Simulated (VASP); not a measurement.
# Cs2LiYCl6 (Fm-3m) in VASP: single point with r2SCAN

Aim: the single point of Cs2LiYCl6 with r2SCAN.

All numbers are computed with VASP 6.6.1; they aren't measurements. Logs are shortened: lines on timing, memory, paths and dates and some standing lists are left out, and cuts for length are marked.

## 1. The cell of the first run

It takes space group Fm-3m (No. 225, cubic). The conventional cell has a = 10.477 Å, b = 10.477 Å, c = 10.477 Å, α = 90.00°, β = 90.00°, γ = 90.00°. Within 3.5 Å of Y (site symmetry m-3m) lie 6 Cl at 2.62 Å. Within 3.4 Å of Cl (site symmetry 4mm) lie 1 Li at 2.61 Å and 1 Y at 2.62 Å. Li (site symmetry m-3m) has 6 Cl at 2.61 Å within 3.4 Å. Cs (site symmetry -43m) has 12 Cl at 3.70 Å and 4 Y at 4.54 Å and 4 Li at 4.54 Å within 4.9 Å.

## 2. Single point, r2SCAN

The input, POSCAR:

```
Cs2LiYCl6
1.0
    0.0000000000      5.2382690000      5.2382690000
    5.2382690000      0.0000000000      5.2382690000
    5.2382690000      5.2382690000      0.0000000000
Y Cl Li Cs
1 6 1 2
Direct
    0.0000000000      0.0000000000      0.0000000000
    0.7495400000      0.2504600000      0.2504600000
    0.2504600000      0.7495400000      0.2504600000
    0.2504600000      0.7495400000      0.7495400000
    0.7495400000      0.2504600000      0.7495400000
    0.2504600000      0.2504600000      0.7495400000
    0.7495400000      0.7495400000      0.2504600000
    0.5000000000      0.5000000000      0.5000000000
    0.2500000000      0.2500000000      0.2500000000
    0.7500000000      0.7500000000      0.7500000000
```

The input, INCAR.step1:

```
PREC = Accurate ; ENCUT = 520
ISMEAR = -1 ; SIGMA = 0.1
LREAL = F ; LASPH = T
NELM = 100 ; NBANDS = 48
GGA = PE ; ALGO = Normal
EDIFF = 1E-4 ; LWAVE = T
LCHARG = F
```

The input, INCAR.step2:

```
PREC = Accurate ; ENCUT = 520
EDIFF = 1E-7 ; ISMEAR = -1
SIGMA = 0.1 ; LREAL = F
LASPH = T ; NELM = 100
ALGO = Normal ; ISIF = 2
LWAVE = F ; LCHARG = F
METAGGA = R2SCAN ; LMIXTAU = T
NBANDS = 48 ; ISTART = 1
```

The input, KPOINTS:

```
Automatic mesh
0
Gamma
  4 4 4
```

Potentials or basis: VASP PAW PBE potentials, release 64 (Y_sv, Cl, Li_sv, Cs_sv).

Command:

```
$ cat potpaw_PBE.64/Y_sv/POTCAR potpaw_PBE.64/Cl/POTCAR potpaw_PBE.64/Li_sv/POTCAR potpaw_PBE.64/Cs_sv/POTCAR > POTCAR
$ cp INCAR.step1 INCAR
$ mpirun -np 1 vasp_std > vasp.out
$ cp INCAR.step2 INCAR
$ mpirun -np 1 vasp_std > vasp.out
```

OUTCAR:

```text
PREC = Accurate
   ENCUT = 520
   EDIFF = 1E-7
   ISMEAR = -1
   LREAL = F
   LASPH = T
   NELM = 100
   ISIF = 2
   METAGGA = R2SCAN
   ISTART = 1

 ion  position               nearest neighbor table
   1  0.000  0.000  0.000-   2 2.62   3 2.62   4 2.62   5 2.62   6 2.62   7 2.62
   2  0.750  0.250  0.250-   8 2.61   1 2.62
   3  0.250  0.750  0.250-   8 2.61   1 2.62
   4  0.250  0.750  0.750-   8 2.61   1 2.62
   5  0.750  0.250  0.750-   8 2.61   1 2.62
   6  0.250  0.250  0.750-   8 2.61   1 2.62
   7  0.750  0.750  0.250-   8 2.61   1 2.62
   8  0.500  0.500  0.500-   2 2.61   3 2.61   4 2.61   5 2.61   6 2.61   7 2.61
   9  0.250  0.250  0.250-
  10  0.750  0.750  0.750-

  LATTYP: Found a face centered cubic cell.
 ALAT       =    10.4765380000

  Lattice vectors:

 A1 = (   0.0000000000,   5.2382690000,   5.2382690000)
 A2 = (   5.2382690000,   0.0000000000,   5.2382690000)
 A3 = (   5.2382690000,   5.2382690000,   0.0000000000)

Analysis of symmetry for initial positions (statically):
=====================================================================
 Subroutine PRICEL returns:
 Original cell was already a primitive cell.

 Routine SETGRP: Setting up the symmetry group for a
 face centered cubic supercell.

 Subroutine GETGRP returns: Found 48 space group operations
 (whereof 48 operations were pure point group operations)
 out of a pool of 48 trial point group operations.

The static configuration has the point symmetry O_h .

Analysis of symmetry for dynamics (positions and initial velocities):
=====================================================================
 Subroutine PRICEL returns:
 Original cell was already a primitive cell.

 Routine SETGRP: Setting up the symmetry group for a
 face centered cubic supercell.

 Subroutine GETGRP returns: Found 48 space group operations
 (whereof 48 operations were pure point group operations)
 out of a pool of 48 trial point group operations.

The dynamic configuration has the point symmetry O_h .

 Subroutine INISYM returns: Found 48 space group operations
 (whereof 48 operations are pure point group operations),
[... 95 lines left out ...]
   EDIFF  = 0.1E-06   stopping-criterion for ELM
   LREAL  =      F    real-space projection
   EDIFFG = 0.1E-05   stopping-criterion for IOM
   NSW    =      0    number of steps for IOM
   IBRION =     -1    ionic relax: 0-MD 1-quasi-New 2-CG
   NFREE  =      0    steps in history (QN), initial steepest desc. (CG)
   ISIF   =      2    stress and relaxation
   ISYM   =      2    0-nonsym 1-usesym 2-fastsym
   POTIM  = 0.5000    time-step for ionic-motion
   TEBEG  =    0.0;   TEEND  =   0.0 temperature during run
   PSTRESS=    0.0 pullay stress
   NELECT =      74.0000    total number of electrons
   NUPDOWN=      -1.0000    fix difference up-down
   EMIN   =  10.00;   EMAX   =-10.00  energy-range for DOS
   EFERMI =   0.00;   METHOD = LEGACY
   ISMEAR =    -1;   SIGMA  =   0.10  broadening in eV -4-tet -1-fermi 0-gaus
   EFERMI_NEDOS =   21; number of points for ismear=-14 and -15
   IALGO  =     38    algorithm
   IMIX   =      4    mixing-type and parameters
     AMIX     =   0.40;   BMIX     =  1.00
     AMIX_MAG =   1.60;   BMIX_MAG =  1.00
  volume/ion in A,a.u.               =      28.75       193.99
  Fermi-wavevector in a.u.,A,eV,Ry     =   1.041408  1.967976 14.755937  1.084531
  Thomas-Fermi vector in A             =   2.176027
   LORBIT       =      0    0 simple, 1 ext, 2 COOP (PROOUT), +10 PAW based schemes
   METAGGA = R2SCAN    functional components
   LHFCALC =     F    Hartree Fock is set to
   AEXX    =    0.0000 exact exchange contribution
   IVDW    =     0    specifies the selected vdW correction
   LEPSILON=     F    determine dielectric tensor
   LRPA    =     F    only Hartree local field effects (RPA)
 non-spin polarized calculation
  energy-cutoff  :      520.00
  volume of cell :      287.47
 maximum number of plane-waves:      7799
   NGX = 27   NGY = 27   NGZ = 27

 number of electron      73.9999999 magnetization

 Free energy of the ion-electron system (eV)
  ---------------------------------------------------
  ext. energy  EPLUGINS =         0.00000000
  ---------------------------------------------------
  free energy    TOTEN  =      -133.51070738 eV

  energy without entropy =     -133.51070738  energy(sigma->0) =     -133.51070738

 E-fermi :   1.7736     XC(G=0):  -8.7324

 val. band max:       -0.6852943702   @ k =   0.0000   0.0000   0.0000
 cond. band min:       4.8389677895   @ k =   0.0000   0.0000   0.0000
 fundamental gap:      5.5242621597
 Fermi energy:         1.7736136408

 k-point     1 :       0.0000    0.0000    0.0000
  band No.  band energies     occupation
      1     -45.8996      2.00000
      2     -42.5212      2.00000
      3     -21.9249      2.00000
      4     -21.9249      2.00000
      5     -21.9249      2.00000
      6     -19.9450      2.00000
[... 397 lines left out ...]
     47       8.0999      0.00000
     48       8.3902      0.00000

------------------------ aborting loop because EDIFF is reached ----------------------------------------

  FORCE on cell =-STRESS in cart. coord.  units (eV):
  Direction    XX          YY          ZZ          XY          YZ          ZX
  --------------------------------------------------------------------------------------
  -------------------------------------------------------------------------------------
  Total        0.2829677      0.2829677      0.2829677     -0.0000000     -0.0000000      0.0000000
  in kB        1.5770811      1.5770811      1.5770811     -0.0000000     -0.0000000      0.0000000
  external PRESSURE =       1.5770811 kB  Pullay stress =       0.0000000 kB

 VOLUME and BASIS-vectors are now :
 -----------------------------------------------------------------------------
  energy-cutoff  :      520.00
  volume of cell :      287.47
      direct lattice vectors                 reciprocal lattice vectors
     0.000000000  5.238269000  5.238269000    -0.095451379  0.095451379  0.095451379
     5.238269000  0.000000000  5.238269000     0.095451379 -0.095451379  0.095451379
     5.238269000  5.238269000  0.000000000     0.095451379  0.095451379 -0.095451379

 POSITION                                       TOTAL-FORCE (eV/Angst)
 -----------------------------------------------------------------------------------
      0.00000      0.00000      0.00000        -0.000000      0.000000     -0.000000
      2.62395      5.23827      5.23827         0.095650      0.000000     -0.000000
      5.23827      2.62395      5.23827        -0.000000      0.095650     -0.000000
      7.85258      5.23827      5.23827        -0.095650      0.000000     -0.000000
      5.23827      7.85258      5.23827        -0.000000     -0.095650     -0.000000
      5.23827      5.23827      2.62395        -0.000000      0.000000      0.095650
      5.23827      5.23827      7.85258        -0.000000      0.000000     -0.095650
      5.23827      5.23827      5.23827        -0.000000      0.000000     -0.000000
      2.61913      2.61913      2.61913        -0.000000      0.000000     -0.000000
      7.85740      7.85740      7.85740        -0.000000      0.000000     -0.000000
 -----------------------------------------------------------------------------------
    total drift:                               -0.000000     -0.000000      0.000000

  FREE ENERGIE OF THE ION-ELECTRON SYSTEM (eV)
  ---------------------------------------------------
  free  energy   TOTEN  =      -133.5107073771 eV

  energy  without entropy=     -133.5107073770  energy(sigma->0) =     -133.51070738
```

OSZICAR.step1:

```text
N       E                     dE             d eps       ncg     rms          rms(c)
DAV:   1     0.564762340151E+03    0.56476E+03   -0.32650E+04   768   0.138E+03
DAV:   2     0.879288778687E+01   -0.55597E+03   -0.53924E+03  1008   0.283E+02
DAV:   3    -0.424643186428E+02   -0.51257E+02   -0.51092E+02  1056   0.881E+01
DAV:   4    -0.442871248307E+02   -0.18228E+01   -0.18176E+01  1232   0.155E+01
DAV:   5    -0.444778698384E+02   -0.19075E+00   -0.19071E+00  1224   0.251E+00    0.287E+01
DAV:   6    -0.425715543010E+02    0.19063E+01   -0.36099E+00   856   0.685E+00    0.224E+01
DAV:   7    -0.425393743621E+02    0.32180E-01   -0.27987E+00  1072   0.557E+00    0.882E+00
DAV:   8    -0.424837607582E+02    0.55614E-01   -0.85762E-01   848   0.331E+00    0.224E+00
DAV:   9    -0.424679694282E+02    0.15791E-01   -0.96104E-02   888   0.113E+00    0.565E-01
DAV:  10    -0.424684466648E+02   -0.47724E-03   -0.60588E-03  1088   0.277E-01    0.482E-01
DAV:  11    -0.424686222644E+02   -0.17560E-03   -0.23043E-03  1088   0.209E-01    0.247E-01
DAV:  12    -0.424686979527E+02   -0.75688E-04   -0.15937E-04   776   0.509E-02
   1 F= -.42468698E+02 E0= -.42468698E+02  d E =-.790720E-10
```

Wall time 12 min (1 thread of Intel Xeon Platinum 8488C (Sapphire Rapids), shared host); peak memory 0.54 GiB.

What came out:

| Quantity | Value |
| --- | --- |
| Free energy | -133.5107 eV |
| Largest force | 0.096 eV/Å |
| Band gap on the k mesh | 5.52 eV, direct |

Forces on the atoms (eV/Å):
```
Y    0.000  0.000  0.000
Cl   0.096  0.000  0.000
Cl   0.000  0.096  0.000
Cl  -0.096  0.000  0.000
Cl   0.000 -0.096  0.000
Cl   0.000  0.000  0.096
Cl   0.000  0.000 -0.096
Li   0.000  0.000  0.000
Cs   0.000  0.000  0.000
Cs   0.000  0.000  0.000
```

Caveat: the cutoff is under 1.25 times the usual one of these potentials, so pressure, stress and relaxed cells hold a basis-set (Pulay) error; the PAW data sets were made with another functional, which shifts forces and pressure a little; spin-orbit coupling is left out, which moves the levels of the heavy elements. r2SCAN opens gaps a little over a GGA but as a rule still falls short of measured ones.
